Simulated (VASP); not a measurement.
# ZnWO4 (P2/c) in VASP: single point with PBE0

Aim: the single point of ZnWO4 with PBE0.

All numbers are computed with VASP 6.6.1; they aren't measurements. Logs are shortened: lines on timing, memory, paths and dates and some standing lists are left out, and cuts for length are marked.

## (1) The cell of the first run

It takes space group P2/c (No. 13, monoclinic). The conventional cell has a = 4.693 Å, b = 5.721 Å, c = 4.928 Å, α = 90.00°, β = 90.63°, γ = 90.00°. Zn (site symmetry 2) has 6 O at 2.03 to 2.23 Å within 2.7 Å. W (site symmetry 2) has 6 O at 1.79 to 2.13 Å within 2.4 Å. O (site symmetry 1) has 1 W at 1.79 Å and 2 Zn at 2.09 to 2.23 Å within 2.4 Å. Within 2.5 Å of O (site symmetry 1) lie 2 W at 1.91 to 2.13 Å and 1 Zn at 2.03 Å and 1 O at 2.45 Å.

## (2) Single point, PBE0

POSCAR reads:

```
ZnWO4
1.0
    4.6926300000      0.0000000000      0.0000000000
    0.0000000000      5.7212900000      0.0000000000
   -0.0543662595      0.0000000000      4.9277501065
Zn W O
2 2 8
Direct
    0.5000000000      0.6833000000      0.2500000000
    0.5000000000      0.3167000000      0.7500000000
    0.0000000000      0.1823000000      0.2500000000
    0.0000000000      0.8177000000      0.7500000000
    0.2547000000      0.3772000000      0.4005000000
    0.7453000000      0.3772000000      0.0995000000
    0.7453000000      0.6228000000      0.5995000000
    0.2547000000      0.6228000000      0.9005000000
    0.2171000000      0.8955000000      0.4360000000
    0.7829000000      0.8955000000      0.0640000000
    0.7829000000      0.1045000000      0.5640000000
    0.2171000000      0.1045000000      0.9360000000
```

INCAR.step1 reads:

```
PREC = Accurate
ENCUT = 520
EDIFF = 1E-5
ISMEAR = 0
SIGMA = 0.01
LREAL = False
LASPH = True
NELM = 80
ALGO = Normal
ISIF = 2
LWAVE = True
LCHARG = False
GGA = PE
NBANDS = 62
KPAR = 4
```

INCAR.step2 reads:

```
PREC = Accurate
ENCUT = 520
EDIFF = 1E-6
ISMEAR = 0
SIGMA = 0.01
LREAL = False
LASPH = True
NELM = 80
ALGO = Normal
ISIF = 2
LWAVE = False
LCHARG = False
GGA = PE
LHFCALC = True
AEXX = 0.25
PRECFOCK = Fast
ISTART = 1
NBANDS = 62
KPAR = 4
```

KPOINTS reads:

```
Automatic mesh
0
Gamma
  3 2 3
```

Potentials or basis: VASP PAW PBE potentials, release 64 (Zn, W_sv, O).

The run is started by

```
cat potpaw_PBE.64/Zn/POTCAR potpaw_PBE.64/W_sv/POTCAR potpaw_PBE.64/O/POTCAR > POTCAR
cp INCAR.step1 INCAR
mpirun -np 4 vasp_std > vasp.out
cp INCAR.step2 INCAR
mpirun -np 4 vasp_std > vasp.out
```

OUTCAR:

```text
PREC = Accurate
   ENCUT = 520
   EDIFF = 1E-6
   ISMEAR = 0
   LREAL = False
   LASPH = True
   NELM = 80
   ISIF = 2
   GGA = PE
   LHFCALC = True
   AEXX = 0.25
   PRECFOCK = Fast
   ISTART = 1

 ion  position               nearest neighbor table
   1  0.500  0.683  0.250-   9 2.03  10 2.03   7 2.09   8 2.09   5 2.23   6 2.23
   2  0.500  0.317  0.750-  11 2.03  12 2.03   5 2.09   6 2.09   7 2.23   8 2.23
   3  0.000  0.182  0.250-   5 1.79   6 1.79  11 1.91  12 1.91   9 2.13  10 2.13   4 3.23   4 3.23

   4  0.000  0.818  0.750-   7 1.79   8 1.79   9 1.91  10 1.91  11 2.13  12 2.13   3 3.23   3 3.23

   5  0.255  0.377  0.401-   3 1.79   2 2.09   1 2.23
   6  0.745  0.377  0.099-   3 1.79   2 2.09   1 2.23
   7  0.745  0.623  0.599-   4 1.79   1 2.09   2 2.23
   8  0.255  0.623  0.901-   4 1.79   1 2.09   2 2.23
   9  0.217  0.895  0.436-   4 1.91   1 2.03   3 2.13
  10  0.783  0.895  0.064-   4 1.91   1 2.03   3 2.13
  11  0.783  0.105  0.564-   3 1.91   2 2.03   4 2.13
  12  0.217  0.105  0.936-   3 1.91   2 2.03   4 2.13

  LATTYP: Found a simple monoclinic cell.
 ALAT       =     4.6926300000
 B/A-ratio  =     1.2192075659
 C/A-ratio  =     1.0501680294
 COS(beta)  =    -0.0110320024

  Lattice vectors:

 A1 = (   4.6926300000,   0.0000000000,   0.0000000000)
 A2 = (   0.0000000000,   5.7212900000,   0.0000000000)
 A3 = (  -0.0543662595,   0.0000000000,   4.9277501065)

Analysis of symmetry for initial positions (statically):
=====================================================================
 Subroutine PRICEL returns:
 Original cell was already a primitive cell.

 Routine SETGRP: Setting up the symmetry group for a
 simple monoclinic supercell.

 Subroutine GETGRP returns: Found  4 space group operations
 (whereof  2 operations were pure point group operations)
 out of a pool of  4 trial point group operations.

The static configuration has the point symmetry S_2 .
 The point group associated with its full space group is C_2h.

Analysis of symmetry for dynamics (positions and initial velocities):
=====================================================================
 Subroutine PRICEL returns:
 Original cell was already a primitive cell.

 Routine SETGRP: Setting up the symmetry group for a
 simple monoclinic supercell.

 Subroutine GETGRP returns: Found  4 space group operations
 (whereof  2 operations were pure point group operations)
 out of a pool of  4 trial point group operations.

The dynamic configuration has the point symmetry S_2 .
 The point group associated with its full space group is C_2h.

 Subroutine INISYM returns: Found  4 space group operations
 (whereof  2 operations are pure point group operations),
 and found     1 'primitive' translations

----------------------------------------------------------------------------------------

                                     Primitive cell

  volume of cell :     132.2997

  direct lattice vectors                    reciprocal lattice vectors
     4.692630000  0.000000000  0.000000000     0.213100117  0.000000000  0.002351064
     0.000000000  5.721290000  0.000000000     0.000000000  0.174785756  0.000000000
    -0.054366259  0.000000000  4.927750106     0.000000000  0.000000000  0.202932368

  length of vectors
     4.692630000  5.721290000  4.928050000     0.213113085  0.174785756  0.202932368

  position of ions in fractional coordinates (direct lattice)
     0.500000000  0.683300000  0.250000000
     0.500000000  0.316700000  0.750000000
     0.000000000  0.182300000  0.250000000
     0.000000000  0.817700000  0.750000000
     0.254700000  0.377200000  0.400500000
     0.745300000  0.377200000  0.099500000
     0.745300000  0.622800000  0.599500000
     0.254700000  0.622800000  0.900500000
     0.217100000  0.895500000  0.436000000
     0.782900000  0.895500000  0.064000000
     0.782900000  0.104500000  0.564000000
     0.217100000  0.104500000  0.936000000

  ion indices of the primitive-cell ions
   primitive index   ion index
                 1           1
                 2           2
[... 24 lines left out ...]
     0.000000000  0.000000000  0.067644123     0.000000000  0.000000000  0.333333333

  Length of vectors
     0.071037695  0.087392878  0.067644123

  Shift w.r.t. Gamma in fractional coordinates (k-lattice)
     0.000000000  0.000000000  0.000000000

 Subroutine IBZKPT returns following result:
 ===========================================

 Found     10 irreducible k-points:

 Following reciprocal coordinates:
            Coordinates               Weight
  0.000000  0.000000  0.000000      1.000000
  0.333333  0.000000  0.000000      2.000000
  0.000000  0.500000  0.000000      1.000000
  0.333333  0.500000  0.000000      2.000000
  0.000000  0.000000  0.333333      2.000000
  0.333333  0.000000  0.333333      2.000000
 -0.333333  0.000000  0.333333      2.000000
  0.000000  0.500000  0.333333      2.000000
  0.333333  0.500000  0.333333      2.000000
 -0.333333  0.500000  0.333333      2.000000
   k-points           NKPTS =     10   k-points in BZ     NKDIM =     18   number of bands    NBANDS=     62
   number of dos      NEDOS =    301   number of ions     NIONS =     12
   total plane-waves  NPLWV =  69120
   dimension x,y,z NGX =    36 NGY =   48 NGZ =   40
   dimension x,y,z NGXF=    72 NGYF=   96 NGZF=   80
   ions per type =               2   2   8
   NGX,Y,Z   is equivalent  to a cutoff of  12.75, 13.95, 13.49 a.u.
   NGXF,Y,Z  is equivalent  to a cutoff of  25.51, 27.90, 26.99 a.u.
 SYSTEM =  unknown system
   PREC   = accura    normal or accurate (medium, high low for compatibility)
   ISTART =      1    job   : 0-new  1-cont  2-samecut
   ICHARG =      0    charge: 1-file 2-atom 10-const
   ISPIN  =      1    spin polarized calculation?
   LNONCOLLINEAR =      F non collinear calculations
   LSORBIT =      F    spin-orbit coupling
   LASPH  =      T    aspherical Exc in radial PAW
   ENCUT  =  520.0 eV  38.22 Ry    6.18 a.u.   8.73 10.64  9.16*2*pi/ulx,y,z
   NELM   =     80;   NELMIN=  2; NELMDL=  0     # of ELM steps
   EDIFF  = 0.1E-05   stopping-criterion for ELM
   LREAL  =      F    real-space projection
   EDIFFG = 0.1E-04   stopping-criterion for IOM
   NSW    =      0    number of steps for IOM
   IBRION =     -1    ionic relax: 0-MD 1-quasi-New 2-CG
   NFREE  =      0    steps in history (QN), initial steepest desc. (CG)
   ISIF   =      2    stress and relaxation
   ISYM   =      3    0-nonsym 1-usesym 2-fastsym
   POTIM  = 0.5000    time-step for ionic-motion
   TEBEG  =    0.0;   TEEND  =   0.0 temperature during run
   PSTRESS=    0.0 pullay stress
   NELECT =     100.0000    total number of electrons
   NUPDOWN=      -1.0000    fix difference up-down
   EMIN   =  10.00;   EMAX   =-10.00  energy-range for DOS
   EFERMI =   0.00;   METHOD = LEGACY
   ISMEAR =     0;   SIGMA  =   0.01  broadening in eV -4-tet -1-fermi 0-gaus
   EFERMI_NEDOS =   21; number of points for ismear=-14 and -15
   IALGO  =     38    algorithm
   IMIX   =      1    mixing-type and parameters
     AMIX     =   0.40;   BMIX     =  1.00
     AMIX_MAG =   1.60;   BMIX_MAG =  1.00
  volume/ion in A,a.u.               =      11.02        74.40
  Fermi-wavevector in a.u.,A,eV,Ry     =   1.491266  2.818085 30.257656  2.223875
  Thomas-Fermi vector in A             =   2.603943
   LORBIT       =      0    0 simple, 1 ext, 2 COOP (PROOUT), +10 PAW based schemes
   GGA     = PE    functional components
   LHFCALC =     T    Hartree Fock is set to
   PRECFOCK=fast      Normal, Fast or Accurate (Low or Medium for compatibility)
   ENCUT4O =  -1.0   cutoff for four orbital integrals eV
   NKREDX  =     1    reduce k-point grid by
   NKREDY  =     1    reduce k-point grid by
   NKREDZ  =     1    reduce k-point grid by
   AEXX    =    0.2500 exact exchange contribution
   HFSCREEN=    0.0000 screening length (either q_TF or 0.3 A-1)
   HFSCREENC=   0.0000 screening length for correlation (either q_TF or 0.3 A-1)
   ENCUTFOCK=  -1.0 apply spherical cutoff to Coloumb kernel
   IVDW    =     0    specifies the selected vdW correction
   LEPSILON=     F    determine dielectric tensor
   LRPA    =     F    only Hartree local field effects (RPA)
 non-spin polarized calculation
 Gauss-broadening in eV      SIGMA  =   0.01
  energy-cutoff  :      520.00
  volume of cell :      132.30
 maximum number of plane-waves:      3585
  NGX = 20; NGY = 24; NGZ = 24

 number of electron      99.9999987 magnetization

 Free energy of the ion-electron system (eV)
  ---------------------------------------------------
  ext. energy  EPLUGINS =         0.00000000
  ---------------------------------------------------
  free energy    TOTEN  =      -118.96724551 eV

  energy without entropy =     -118.96724551  energy(sigma->0) =     -118.96724551

 E-fermi :   1.3610     XC(G=0):  -8.9247

 val. band max:        1.2173313463   @ k =   0.0000   0.5000   0.0000
 cond. band min:       6.4132054563   @ k =   0.0000   0.5000   0.0000
 fundamental gap:      5.1958741100
 Fermi energy:         1.3610060758

 k-point     1 :       0.0000    0.0000    0.0000
  band No.  band energies     occupation
      1     -76.6692      2.00000
      2     -76.6602      2.00000
      3     -39.5496      2.00000
      4     -39.5077      2.00000
      5     -39.4881      2.00000
      6     -39.3990      2.00000
[... 639 lines left out ...]
     61      12.9425      0.00000
     62      13.1473      0.00000

------------------------ aborting loop because EDIFF is reached ----------------------------------------

  FORCE on cell =-STRESS in cart. coord.  units (eV):
  Direction    XX          YY          ZZ          XY          YZ          ZX
  --------------------------------------------------------------------------------------
  -------------------------------------------------------------------------------------
  Total       -0.7534544     -0.3284918     -0.8849395      0.0000000      0.0000000      0.1226509
  in kB       -9.1244899     -3.9781047    -10.7168023      0.0000000      0.0000000      1.4853282
  external PRESSURE =      -7.9397990 kB  Pullay stress =       0.0000000 kB

 VOLUME and BASIS-vectors are now :
 -----------------------------------------------------------------------------
  energy-cutoff  :      520.00
  volume of cell :      132.30
      direct lattice vectors                 reciprocal lattice vectors
     4.692630000  0.000000000  0.000000000     0.213100117  0.000000000  0.002351064
     0.000000000  5.721290000  0.000000000     0.000000000  0.174785756  0.000000000
    -0.054366259  0.000000000  4.927750106     0.000000000  0.000000000  0.202932368

 POSITION                                       TOTAL-FORCE (eV/Angst)
 -----------------------------------------------------------------------------------
      2.33272      3.90936      1.23194        -0.000000     -0.101503      0.000000
      2.30554      1.81193      3.69581        -0.000000      0.101503      0.000000
     -0.01359      1.04299      1.23194        -0.000000      0.123524      0.000000
     -0.04077      4.67830      3.69581        -0.000000     -0.123524      0.000000
      1.17344      2.15807      1.97356        -0.160927     -0.240390     -0.090397
      3.49201      2.15807      0.49031         0.160927     -0.240390      0.090397
      3.46482      3.56322      2.95419         0.160927      0.240390      0.090397
      1.14626      3.56322      4.43744        -0.160927      0.240390     -0.090397
      0.99507      5.12342      2.14850        -0.293210      0.015813      0.200753
      3.67038      5.12342      0.31538         0.293210      0.015813     -0.200753
      3.64320      0.59787      2.77925         0.293210     -0.015813     -0.200753
      0.96788      0.59787      4.61237        -0.293210     -0.015813      0.200753
 -----------------------------------------------------------------------------------
    total drift:                                0.000000     -0.000000      0.000000

  FREE ENERGIE OF THE ION-ELECTRON SYSTEM (eV)
  ---------------------------------------------------
  free  energy   TOTEN  =      -118.9672455096 eV

  energy  without entropy=     -118.9672455096  energy(sigma->0) =     -118.96724551
```

Run time: 29 min. Hardware: 4 MPI ranks of AMD EPYC 7R13 (Zen 3), shared host; peak memory 0.32 GiB.

Results:

| Property | Result |
| --- | --- |
| Free energy | -118.9672 eV |
| Pressure | -0.8 GPa |
| Largest force | 0.356 eV/Å |
| Band gap on the k mesh | 5.20 eV |

Forces in eV/Å, atoms in the order of the input:
```
Zn   0.000 -0.102  0.000
Zn   0.000  0.102  0.000
W    0.000  0.124  0.000
W    0.000 -0.124  0.000
O   -0.161 -0.240 -0.090
O    0.161 -0.240  0.090
O    0.161  0.240  0.090
O   -0.161  0.240 -0.090
O   -0.293  0.016  0.201
O    0.293  0.016 -0.201
O    0.293 -0.016 -0.201
O   -0.293 -0.016  0.201
```

Caveat: the k points lie up to 0.55 Å⁻¹ apart; the PAW data sets were made with another functional, which shifts forces and pressure a little; spin-orbit coupling is left out, which moves the levels of the heavy elements. A k mesh can miss the band edges.
